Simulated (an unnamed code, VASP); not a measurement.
**MoS2 in two plane-wave programs**

Aim: how closely do two programs agree when they are given the same cell, functional and k mesh? The cell is taken from a series of runs on this material, whose earlier steps may have relaxed, scaled, displaced or heated it; both programs get it as it stands.

Calculated with the unnamed code; plane waves, with VASP 6.6.1 beside it; LDA and r2SCAN.

**1. The structure**

The structure is hexagonal, space group P-6m2 (No. 187). The conventional cell has a = 3.184 Å, b = 3.184 Å, c = 28.387 Å, α = 90.00°, β = 90.00°, γ = 120.00°. Mo has 6 S at 2.41 Å nearest. Nearest to Mo lie 6 S at 2.41 Å. Nearest to S lie 3 Mo at 2.41 Å. S has 3 Mo at 2.41 Å nearest. S has 3 Mo at 2.41 Å nearest. Farther neighbours and most contacts between anions are not listed.

**2. VASP: single point, LDA**

With cell and atoms fixed, the geometry can't cause a difference; cores, projectors, grids and the points listed under the comparison can.

Lines of VASP's logs that name or quote its potential files are left out.

Contents of INCAR:

```
SYSTEM = MoS2
PREC = Accurate
ENCUT = 500
EDIFF = 1E-06
NELM = 120
ISMEAR = -1
SIGMA = 0.02
LREAL = .FALSE.
ALGO = Normal
GGA = PW92
NBANDS = 48
LASPH = .TRUE.
LORBIT = 11
LWAVE = .FALSE.
LCHARG = .FALSE.
ISIF = 2
GGA_COMPAT = .FALSE.
EFERMI = MIDGAP
KPAR = 2
```

Contents of POSCAR:

```
MoS2
1.0
    3.1840155185      0.0000000000      0.0000000000
   -1.5920077592      2.7574383250      0.0000000000
    0.0000000000      0.0000000000     28.3873198000
Mo S
3 6
Direct
    0.6666666700      0.3333333300      0.0000000000
    0.3333333367      0.6666666633      0.7718352300
    0.3333333367      0.6666666633      0.2281647700
    0.3333333367      0.6666666633      0.0546658800
    0.6666666700      0.3333333300      0.8265069100
    0.6666666700      0.3333333300      0.2828124900
    0.3333333367      0.6666666633      0.9453341200
    0.6666666700      0.3333333300      0.7171875100
    0.6666666700      0.3333333300      0.1734930900
```

Contents of KPOINTS:

```
Automatic mesh
0
Gamma
12 12 2
0 0 0
```

The projector-augmented-wave data sets are Mo_sv and S (LDA family, release 64).

Launch:

```sh
> mpirun -np 2 vasp_std
```

Numbers of over 12 decimals in the logs are rounded to 6 here.

Output:

```text
[banner, memory and clock lines left out]
running    2 mpi-ranks, on    1 nodes
 distrk:  each k-point on    1 cores,    2 groups
 distr:  one band on    1 cores,    1 groups

 POSCAR found type information on POSCAR MoS
 POSCAR found :  2 types and       9 ions
|                                                                             |
|               ----> ADVICE to this user running VASP <----                  |
|                                                                             |
|     You enforced a specific xc type in the INCAR file but a different       |
|     [... a line on the potential file left out ...]
|     I HOPE YOU KNOW WHAT YOU ARE DOING!                                     |
|                                                                             |

 LDA part: xc-table for (Slater(with rela. corr.)+PW92), standard interpolation
 POSCAR, INCAR and KPOINTS ok, starting setup
 FFT: planning ... GRIDC
 FFT: planning ... GRID_SOFT
 FFT: planning ... GRID
 WAVECAR not read
 entering main loop
       N       E                     dE             d eps       ncg     rms          rms(c)
DAV:   1     0.717330520713E+03    0.71733E+03   -0.41440E+04  4176   0.141E+03
DAV:   2    -0.263852250833E+02   -0.74372E+03   -0.72181E+03  4344   0.375E+02
DAV:   3    -0.759064756754E+02   -0.49521E+02   -0.48589E+02  4640   0.855E+01
DAV:   4    -0.776500892870E+02   -0.17436E+01   -0.17336E+01  4664   0.155E+01
DAV:   5    -0.777068662504E+02   -0.56777E-01   -0.56698E-01  4680   0.275E+00    0.420E+01
DAV:   6    -0.743234285728E+02    0.33834E+01   -0.29064E+01  4288   0.259E+01    0.149E+01
DAV:   7    -0.736902729884E+02    0.63316E+00   -0.12053E+01  4200   0.171E+01    0.105E+01
DAV:   8    -0.731306072740E+02    0.55967E+00   -0.20869E+00  4440   0.737E+00    0.267E+00
DAV:   9    -0.731431924532E+02   -0.12585E-01   -0.21101E-01  4744   0.171E+00    0.133E+00
DAV:  10    -0.731295318146E+02    0.13661E-01   -0.63224E-02  4536   0.132E+00    0.367E-01
DAV:  11    -0.731291539896E+02    0.37783E-03   -0.35341E-03  4952   0.288E-01    0.149E-01
DAV:  12    -0.731290243410E+02    0.12965E-03   -0.58005E-04  4560   0.112E-01    0.762E-02
DAV:  13    -0.731290254801E+02   -0.11391E-05   -0.81471E-05  4608   0.422E-02    0.542E-02
DAV:  14    -0.731290599316E+02   -0.34451E-04   -0.22956E-04  4208   0.616E-02    0.211E-02
DAV:  15    -0.731291192286E+02   -0.59297E-04   -0.25543E-05  4184   0.180E-02    0.181E-02
DAV:  16    -0.731292169844E+02   -0.97756E-04   -0.22259E-05  3856   0.188E-02    0.750E-03
DAV:  17    -0.731293178571E+02   -0.10087E-03   -0.27281E-05  3728   0.166E-02    0.868E-03
DAV:  18    -0.731293654779E+02   -0.47621E-04   -0.57952E-06  4112   0.805E-03    0.718E-03
DAV:  19    -0.731294209358E+02   -0.55458E-04   -0.18084E-06  2984   0.408E-03    0.428E-03
DAV:  20    -0.731294623737E+02   -0.41438E-04   -0.23455E-06  3168   0.582E-03    0.286E-03
DAV:  21    -0.731294845129E+02   -0.22139E-04   -0.85862E-07  2776   0.322E-03    0.215E-03
DAV:  22    -0.731294870036E+02   -0.24907E-05   -0.10593E-07  2336   0.122E-03    0.888E-04
DAV:  23    -0.731294891013E+02   -0.20976E-05   -0.96931E-08  2368   0.711E-04    0.512E-04
DAV:  24    -0.731294894973E+02   -0.39604E-06   -0.20520E-08  2176   0.390E-04
   1 F= -.73129489E+02 E0= -.73129489E+02  d E =-.151301E-13
```

Hardware: 2 MPI ranks of Intel Xeon Platinum 8488C (Sapphire Rapids), shared host.

OUTCAR, selected parts (step 2):

```text
ion  position               nearest neighbor table
   1  0.667  0.333  0.000-   4 2.41   7 2.41   4 2.41   7 2.41   4 2.41   7 2.41
   2  0.333  0.667  0.772-   8 2.41   8 2.41   8 2.41   5 2.41   5 2.41   5 2.41
   3  0.333  0.667  0.228-   6 2.41   6 2.41   6 2.41   9 2.41   9 2.41   9 2.41
   4  0.333  0.667  0.055-   1 2.41   1 2.41   1 2.41
   5  0.667  0.333  0.827-   2 2.41   2 2.41   2 2.41
   6  0.667  0.333  0.283-   3 2.41   3 2.41   3 2.41
   7  0.333  0.667  0.945-   1 2.41   1 2.41   1 2.41
   8  0.667  0.333  0.717-   2 2.41   2 2.41   2 2.41
   9  0.667  0.333  0.173-   3 2.41   3 2.41   3 2.41

  LATTYP: Found a hexagonal cell.
 ALAT       =     3.1840155185
 C/A-ratio  =     8.9155720615

 Subroutine GETGRP returns: Found 12 space group operations
 (whereof 12 operations were pure point group operations)

The static configuration has the point symmetry D_3h.

 Found     38 irreducible k-points:

   k-points           NKPTS =     38   k-points in BZ     NKDIM =     38   number of bands    NBANDS=     48

   dimension x,y,z NGX =    24 NGY =   24 NGZ =  210
   dimension x,y,z NGXF=    48 NGYF=   48 NGZF=  420

   ENCUT  =  500.0 eV  36.75 Ry    6.06 a.u.   5.81  5.81 51.76*2*pi/ulx,y,z

   NELECT =      78.0000    total number of electrons

 k-points in reciprocal lattice and weights: Automatic mesh
   0.00000000  0.00000000  0.00000000       0.003
   0.08333333 -0.00000000  0.00000000       0.021
   0.16666667 -0.00000000  0.00000000       0.021
   0.25000000 -0.00000000  0.00000000       0.021
   0.33333333 -0.00000000  0.00000000       0.021
   0.41666667 -0.00000000  0.00000000       0.021
   0.50000000 -0.00000000  0.00000000       0.010
   0.08333333  0.08333333  0.00000000       0.021
   0.16666667  0.08333333  0.00000000       0.042
[...]
0.33333333  0.25000000  0.50000000       0.042
   0.33333333  0.33333333  0.50000000       0.007

 average (electrostatic) potential at core
       1 -79.4587       2 -79.4581       3 -79.4581       4 -89.5465       5 -89.5446
       6 -89.5339       7 -89.5465       8 -89.5339       9 -89.5446

 E-fermi :   3.1607

 k-point     1 :       0.0000    0.0000    0.0000
  band No.  band energies     occupation
    ...
     35       0.5822      2.00000
     36       0.9511      2.00000
     37       1.9061      2.00000
     38       2.2996      2.00000
     39       2.5814      2.00000
     40       4.8723      0.00000
     41       4.8723      0.00000
     42       4.8786      0.00000
     43       4.8786      0.00000
     44       4.8826      0.00000
    ...

 k-point     2 :       0.0833   -0.0000    0.0000
  band No.  band energies     occupation
    ...
     35       0.9188      2.00000
     36       1.2686      2.00000
     37       1.8909      2.00000
     38       2.2286      2.00000
     39       2.4470      2.00000
     40       4.7315      0.00000
     41       4.7415      0.00000
     42       4.7572      0.00000
     43       4.8646      0.00000
     44       4.9078      0.00000
    ...

 k-point     3 :       0.1667   -0.0000    0.0000
  band No.  band energies     occupation
    ...
     35       1.0392      2.00000
     36       1.3390      2.00000
     37       1.7466      2.00000
     38       1.9193      2.00000
     39       2.0085      2.00000
     40       4.3055      0.00000
     41       4.4376      0.00000
     42       4.5927      0.00000
     43       4.6353      0.00000
     44       4.7281      0.00000
    ...

  Total       -6.7947857     -6.7947857     -4.3765789     -0.0000000      0.0000000      0.0000000
  in kB      -43.6798332    -43.6798332    -28.1345498     -0.0000000      0.0000000      0.0000000
  external PRESSURE =     -38.4980721 kB  Pullay stress =       0.0000000 kB

  energy-cutoff  :      500.00
  volume of cell :      249.23
      direct lattice vectors                 reciprocal lattice vectors
     3.184015518  0.000000000  0.000000000     0.314068821  0.181327718  0.000000000
    -1.592007759  2.757438325  0.000000000     0.000000000  0.362655437  0.000000000
     0.000000000  0.000000000 28.387319800     0.000000000  0.000000000  0.035226996

 POSITION                                       TOTAL-FORCE (eV/Angst)
 -----------------------------------------------------------------------------------
      1.59201      0.91915      0.00000         0.000000     -0.000000      0.000000
      0.00000      1.83829     21.91033        -0.000000      0.000000      0.001907
      0.00000      1.83829      6.47699        -0.000000      0.000000     -0.001907
      0.00000      1.83829      1.55182         0.000000      0.000000     -0.309651
      1.59201      0.91915     23.46232         0.000000     -0.000000     -0.309673
      1.59201      0.91915      8.02829         0.000000     -0.000000     -0.396452
      0.00000      1.83829     26.83550         0.000000      0.000000      0.309651
      1.59201      0.91915     20.35903         0.000000     -0.000000      0.396452
      1.59201      0.91915      4.92500         0.000000     -0.000000      0.309673
 -----------------------------------------------------------------------------------
    total drift:                               -0.000133      0.000077     -0.000000

  FREE ENERGIE OF THE ION-ELECTRON SYSTEM (eV)
  ---------------------------------------------------
  free  energy   TOTEN  =       -73.1294894973 eV

  energy  without entropy=      -73.1294894973  energy(sigma->0) =      -73.12948950

 total charge
# of ion       s       p       d       tot
------------------------------------------
    1        2.295   6.220   3.967  12.482
    2        2.295   6.220   3.967  12.482
    3        2.295   6.220   3.967  12.482
    4        1.361   2.327   0.000   3.688
    5        1.361   2.327   0.000   3.688
    6        1.361   2.331   0.000   3.692
    7        1.361   2.327   0.000   3.688
    8        1.361   2.331   0.000   3.692
    9        1.361   2.327   0.000   3.688
--------------------------------------------------
tot         15.052  32.628  11.901  59.581

[... 3 further parts left out ...]
```

This run has no spin polarisation, so a moment on Mo, if there is one, isn't seen. The gap is read on the k-mesh alone, so it is an upper bound where the band edges lie off the mesh.

**3. The unnamed code: single point, LDA**

The unnamed code runs on its PAW soft_1 files.

The same cell, functional (in two slightly different forms), mesh and smearing now go to the unnamed code, which takes its cutoff from its data sets.

Contents of input.yaml:

```yaml
crystal:
  lattice:
    - [3.1840155185, 0.0, 0.0]
    - [-1.5920077592, 2.757438325, 0.0]
    - [0.0, 0.0, 28.3873198]
  atoms:
    - { symbol: Mo, position: [0.66666667, 0.33333333, 0.0] }
    - { symbol: Mo, position: [0.33333333, 0.66666667, 0.77183523] }
    - { symbol: Mo, position: [0.33333333, 0.66666667, 0.22816477] }
    - { symbol: S, position: [0.33333333, 0.66666667, 0.05466588] }
    - { symbol: S, position: [0.66666667, 0.33333333, 0.82650691] }
    - { symbol: S, position: [0.66666667, 0.33333333, 0.28281249] }
    - { symbol: S, position: [0.33333333, 0.66666667, 0.94533412] }
    - { symbol: S, position: [0.66666667, 0.33333333, 0.71718751] }
    - { symbol: S, position: [0.66666667, 0.33333333, 0.17349309] }
kpoints:
  mp_grid: { grid: [12, 12, 2] }
  band_path:
    path:
      - [[0.0, 0.0, 0.0], [0.5, 0.0, 0.0], [0.33333333, 0.33333333, 0.0], [0.0, 0.0, 0.0], [0.0, 0.0, 0.5], [0.5, 0.0, 0.5], [0.33333333, 0.33333333, 0.5], [0.0, 0.0, 0.5]]
      - [[0.5, 0.0, 0.5], [0.5, 0.0, 0.0]]
      - [[0.33333333, 0.33333333, 0.5], [0.33333333, 0.33333333, 0.0]]
    npoints: 10
hamiltonian:
  xc: lda
  pseudopotentials: { kind: paw, paw: { folder: soft_1 }, xc_functional: pbe }
scf:
  occupations: { method: fermi_dirac, width: 0.02 }
  n_extra_bands: 7
output:
  eigenvalues: true
  forces: true
  stress: true
  write_density: true
  write_potential: true
  elf: true
  volumetric_format: npy
```

Launch:

```sh
> dft run input.yaml --threads 3 --pin off --max-ram 92160MiB --backend cuda --events-out ev --progress --plain --runs-dir out --devices 1 --max-vram 13GiB
```

Output:

```text
scf.n_extra_bands = 7 over 39 filled bands (N_el = 78.0): the run solves 46 bands
GPUs: using 1 of 1 available (devices: 1).
Engine: dft, x86_64-unknown-linux-gnu
Pseudopotentials: kind: paw
Pseudopotential: Mo, paw, valence charge 14, recommended cutoff 420 eV (normal), soft_1/Mo.paw
Pseudopotential: S, paw, valence charge 6, recommended cutoff 420 eV (normal), soft_1/S.paw
Functional definition: SPW92
  exchange = slater_x
  correlation = pw_c
device memory: the entry about to start is reckoned to put 5.3 GiB on a device that reports 43.9 GiB free (of which the cap on the GPU budget leaves the run 13.0 GiB)
GPU FFT provider: cuFFT
GPU libraries: cuBLAS 13.8.2, cuFFT 12.4.0, cuSOLVER 12.3.4
Crystal: 9 atoms, lattice volume = 249.233 Å³
Basis set: ecut = 420 eV, 4895 PW (Γ)
Bands: 46, of which v1, the nominal top of the filled ones, is band 39 counted from 1 (38 counted from 0)
Symmetry: 12 space group operations
Space group: P-6m2 (ITA 187), of the structure as read, at distance tolerance 6.3e-5 Å
k-points: 38 of 288 (time reversal used)
Non-local potential: Mo, projectors of the file, l = 0: 3, l = 1: 2, l = 2: 2, l = 3: 1
Non-local potential: S, projectors of the file, l = 0: 2, l = 1: 2, l = 2: 1
PAW form: soft (Blöchl's): semilocal exchange-correlation on the pseudo side does not see the compensation charge
PAW frozen core: Mo, regenerated for the run's functional, and the local potential with it (the file was generated under x = pbe(κ = 0.804, μ = 0.219515), c = pbe(β = 0.066725))
PAW frozen core: S, regenerated for the run's functional, and the local potential with it (the file was generated under x = pbe(κ = 0.804, μ = 0.219515), c = pbe(β = 0.066725))
PAW one-centre angular grid: Mo, 590 points (default); XC on 64 Gauss nodes
PAW one-centre angular grid: S, 110 points (default); XC on 64 Gauss nodes
Initial density: superposition of atomic densities (neutral atoms: chi_scale 0, normalization atom)
Initial wavefunctions: pseudopotential atomic-orbital guess
GPU buffer pool allocated for 110592 grid points (all kernels)
GPU transforms: local potential and band sums: pruned to the plane-wave sphere, on 24×24×192
Functional: x = slater, c = lda
SCF iter   1: F=—  HF=-19759.008303 eV  |F-HF|=—  |Δ(HF+E_count)|=         —  Δρ=7.09e-2  dr2=1.90e1  ethr=3.10e-3  ⟨swp⟩=8.5  Hψ=9164  notcnv=0
preconditioner: auto → Resta (q_TF=auto, 2.248 Å⁻¹)  ε∞=5.2  [insulator: Δε(μ)=1.176 eV  Ē_g=8.425 eV  σ=0.020 eV  W_gap=1.00  n_scr=20 (ndim 8)  ℏωp=17.3 eV  f_vac=0.320  D(μ)=0.00/eV (n_scr^D=0)  ε∞_Penn≈5.2  vacuum switching on, ρ_ref=5.1e-3 e/Å³]
SCF iter   2: F=—  HF=-19755.280769 eV  |F-HF|=—  |Δ(HF+E_count)|=    3.73e0  Δρ=2.83e-2  dr2=5.23e0  ethr=3.10e-3  ⟨swp⟩=4.0  Hψ=4422  notcnv=0  defer=54
SCF iter   3: F=—  HF=-19754.613550 eV  |F-HF|=—  |Δ(HF+E_count)|=   6.67e-1  Δρ=1.48e-2  dr2=5.31e-1  ethr=3.10e-3  ⟨swp⟩=3.1  Hψ=2995  notcnv=0  defer=46
SCF iter   4: F=—  HF=-19754.452928 eV  |F-HF|=—  |Δ(HF+E_count)|=   1.61e-1  Δρ=3.04e-3  dr2=5.36e-2  ethr=6.81e-4  ⟨swp⟩=3.0  Hψ=3401  notcnv=0  defer=46
SCF iter   5: F=—  HF=-19754.446552 eV  |F-HF|=—  |Δ(HF+E_count)|=   6.38e-3  Δρ=1.00e-3  dr2=4.57e-3  ethr=6.87e-5  ⟨swp⟩=3.2  Hψ=3134  notcnv=0  defer=46
SCF iter   6: F=—  HF=-19754.446217 eV  |F-HF|=—  |Δ(HF+E_count)|=   3.35e-4  Δρ=2.83e-4  dr2=6.18e-4  ethr=5.85e-6  ⟨swp⟩=2.7  Hψ=2748  notcnv=0  defer=46
SCF iter   7: F=—  HF=-19754.446115 eV  |F-HF|=—  |Δ(HF+E_count)|=   1.03e-4  Δρ=2.97e-4  dr2=5.89e-4  ethr=7.92e-7  ⟨swp⟩=2.3  Hψ=3045  notcnv=0  defer=46
SCF iter   8: F=—  HF=-19754.446110 eV  |F-HF|=—  |Δ(HF+E_count)|=   4.28e-6  Δρ=1.47e-4  dr2=1.32e-4  ethr=7.56e-7  ⟨swp⟩=2.1  Hψ=1978  notcnv=0  defer=46
SCF iter   9: F=—  HF=-19754.446053 eV  |F-HF|=—  |Δ(HF+E_count)|=   5.76e-5  Δρ=4.92e-5  dr2=1.65e-5  ethr=1.69e-7  ⟨swp⟩=2.0  Hψ=2344  notcnv=0  defer=46
SCF iter  10: F=—  HF=-19754.446312 eV  |F-HF|=—  |Δ(HF+E_count)|=   2.60e-4  Δρ=1.12e-5  dr2=1.09e-6  ethr=2.11e-8  ⟨swp⟩=2.2  Hψ=2707  notcnv=0  defer=46
SCF iter  11: F=-19754.446312 eV  HF=-19754.446312 eV  |F-HF|=1.36e-8  |Δ(HF+E_count)|=   3.31e-8  Δρ=3.31e-6  dr2=4.97e-8  ethr=1.28e-10  ⟨swp⟩=21.3  Hψ=23115  notcnv=0
SCF 1 converged in 11 iterations: F = -19754.446312 eV  dr2 = 4.97e-8
  greatest PAW one-centre occupation: 0.998 electrons in one spin orbital (limit 2), on the Mo atom at site 2 (counted from 0), in its partial waves of l = 0
device memory: the entry about to start is reckoned to put 4.2 GiB on a device that reports 39.3 GiB free (of which the cap on the GPU budget leaves the run 13.0 GiB)
NSCF: frozen V_eff on 93 k-points
WARN: The output density's exchange-correlation potential varies sharply where the density is thin. Do not read a vacuum level from v_tot or v_xc, or from such a field of the output density. On a cell that repeats whose density bears no net charge and no dipole along the vacuum's axis use v_es (v_loc + v_h of the components); under efield.dipole_correction with no amplitude use v_es + v_field, which holds any externa [...]
SCF converged after 11 iterations
Free energy (F): -19754.446312 eV
Harris-Foulkes:  -19754.446312 eV  (|F-HF|=1.36e-8)
Internal energy: -19754.446312 eV  (E = F + TS)
E sigma→0 (E₀):  -19754.446312 eV
Fermi energy:    5.267862 eV
--- Per-component energies (eV) ---
  E_band       = -931.348356
  E_kinetic    = 1902.961406
  E_local      = -40637.461171  (includes V_loc(G=0)·N_el)
  E_nonlocal   = 672.245303
  E_hartree    = 19418.150082
  E_xc         = -1054.851257
  E_vxc        = -1155.776373  (∫ρ·V_xc dr)
  E_paw        = -12760.058560  (= ΣΔE_a)
  E_vpaw       = -549.613492  (= ΣTr[D̂ρ^β])
  E_aug_tail   = 0.000116  (compensation charges beyond the density's cutoff)
  E_ewald      = 12702.230137
  E_core_change = 2.337633  (= ΣΔE_core)
  E_smearing   = -0.000000  (= −TS)
  E_closure    = -0.000000  (closes the sum)
  Σ components = -19754.446312   (vs F -19754.446312, Δ=0.00e0)
--- Forces (eV/Å), atoms counted from 1 ---
  atom   1  Mo    -0.00000000     0.00000000     0.00000000
  atom   2  Mo     0.00000000    -0.00000000     0.00210172
  atom   3  Mo     0.00000000    -0.00000000    -0.00210172
  atom   4  S      0.00000000     0.00000000    -0.30778515
  atom   5  S     -0.00000000    -0.00000000    -0.30800947
  atom   6  S     -0.00000000    -0.00000000    -0.39481428
  atom   7  S      0.00000000     0.00000000     0.30778515
  atom   8  S     -0.00000000    -0.00000000     0.39481428
  atom   9  S     -0.00000000    -0.00000000     0.30800947
  max |Σ_I F_I| component: 8.56e-17 eV/Å
--- Stress (GPa, compression-positive) ---
       -4.365400       0.000000       0.000000
        0.000000      -4.365400       0.000000
        0.000000       0.000000      -2.757301
  P = ⅓ Tr σ = -3.8294 GPa (-38.294 kbar)
--- Band table (eV; the first three rows and the last of 38) ---
  k-point 0: bands = [... 35 lower, 3.0797, 4.0350, 4.4297, 4.7122, 6.9955, 6.9955, 7.0016, 7.0016, ... 3 higher]
  k-point 1: bands = [... 35 lower, 3.0797, 4.0350, 4.4297, 4.7122, 6.9955, 6.9955, 7.0016, 7.0016, ... 3 higher]
  k-point 2: bands = [... 35 lower, 3.3966, 4.0198, 4.3589, 4.5778, 6.8524, 6.8623, 6.8775, 6.9875, ... 3 higher]
  k-point 37: bands = [... 35 lower, 2.1920, 4.1621, 4.1979, 4.2322, 5.8588, 5.8596, 5.8598, 7.0270, ... 3 higher]
```

It took 15 s on 1 × NVIDIA H100 80GB HBM3 (shared by up to 6 runs) with 3 threads of AMD EPYC 7R13 (Zen 3), shared host; peak memory 1.1 GiB.

The column dr2 measures how far the density is from self-consistency, as an energy; F and HF (Harris–Foulkes) agree once it is small.

**4. Differences**

Known differences besides the potentials themselves: the cutoff is 420 eV in the unnamed code and 500 eV in VASP; VASP's log shows a relativistic correction to its local exchange, the unnamed code's none. Total energies have different zeros and are not compared.

Compared:

```
              quantity  unnamed  VASP  difference
        pressure (GPa)   -3.83  -3.85       +0.02
gap on the k mesh (eV)   1.147  1.159      -0.012
```

Forces (eV/Å; atoms numbered as in POSCAR):

```
atom       unnamed x, y, z          VASP x, y, z
 Mo1   0.000, 0.000, 0.000   0.000, 0.000, 0.000
 Mo2   0.000, 0.000, 0.002   0.000, 0.000, 0.002
 Mo3  0.000, 0.000, -0.002  0.000, 0.000, -0.002
  S4  0.000, 0.000, -0.308  0.000, 0.000, -0.310
  S5  0.000, 0.000, -0.308  0.000, 0.000, -0.310
  S6  0.000, 0.000, -0.395  0.000, 0.000, -0.396
  S7   0.000, 0.000, 0.308   0.000, 0.000, 0.310
  S8   0.000, 0.000, 0.395   0.000, 0.000, 0.396
  S9   0.000, 0.000, 0.308   0.000, 0.000, 0.310
```

The forces differ by 0.8 meV/Å r.m.s., which is 0.5 % of the r.m.s. force of 0.161 eV/Å (both taken over all components). A gap on the mesh is an upper bound, since the band edges may lie between its points.

(Continued in part 2 of 2.)

[Lines on the potential files, build, host, timing and source positions are cut from VASP's logs without a mark.]

[Logs are printed without paths, hosts, clocks, repeated set-up lines and the standing remarks that a program may print on its own settings, such as how far it seeks lower states.]

[Hosts, paths, dates, database ids (printed as entryN), source tags and the programs' standing remarks are cut or masked in the printed files.]

[VASP runs that did not converge can be left out without a line of their own.]
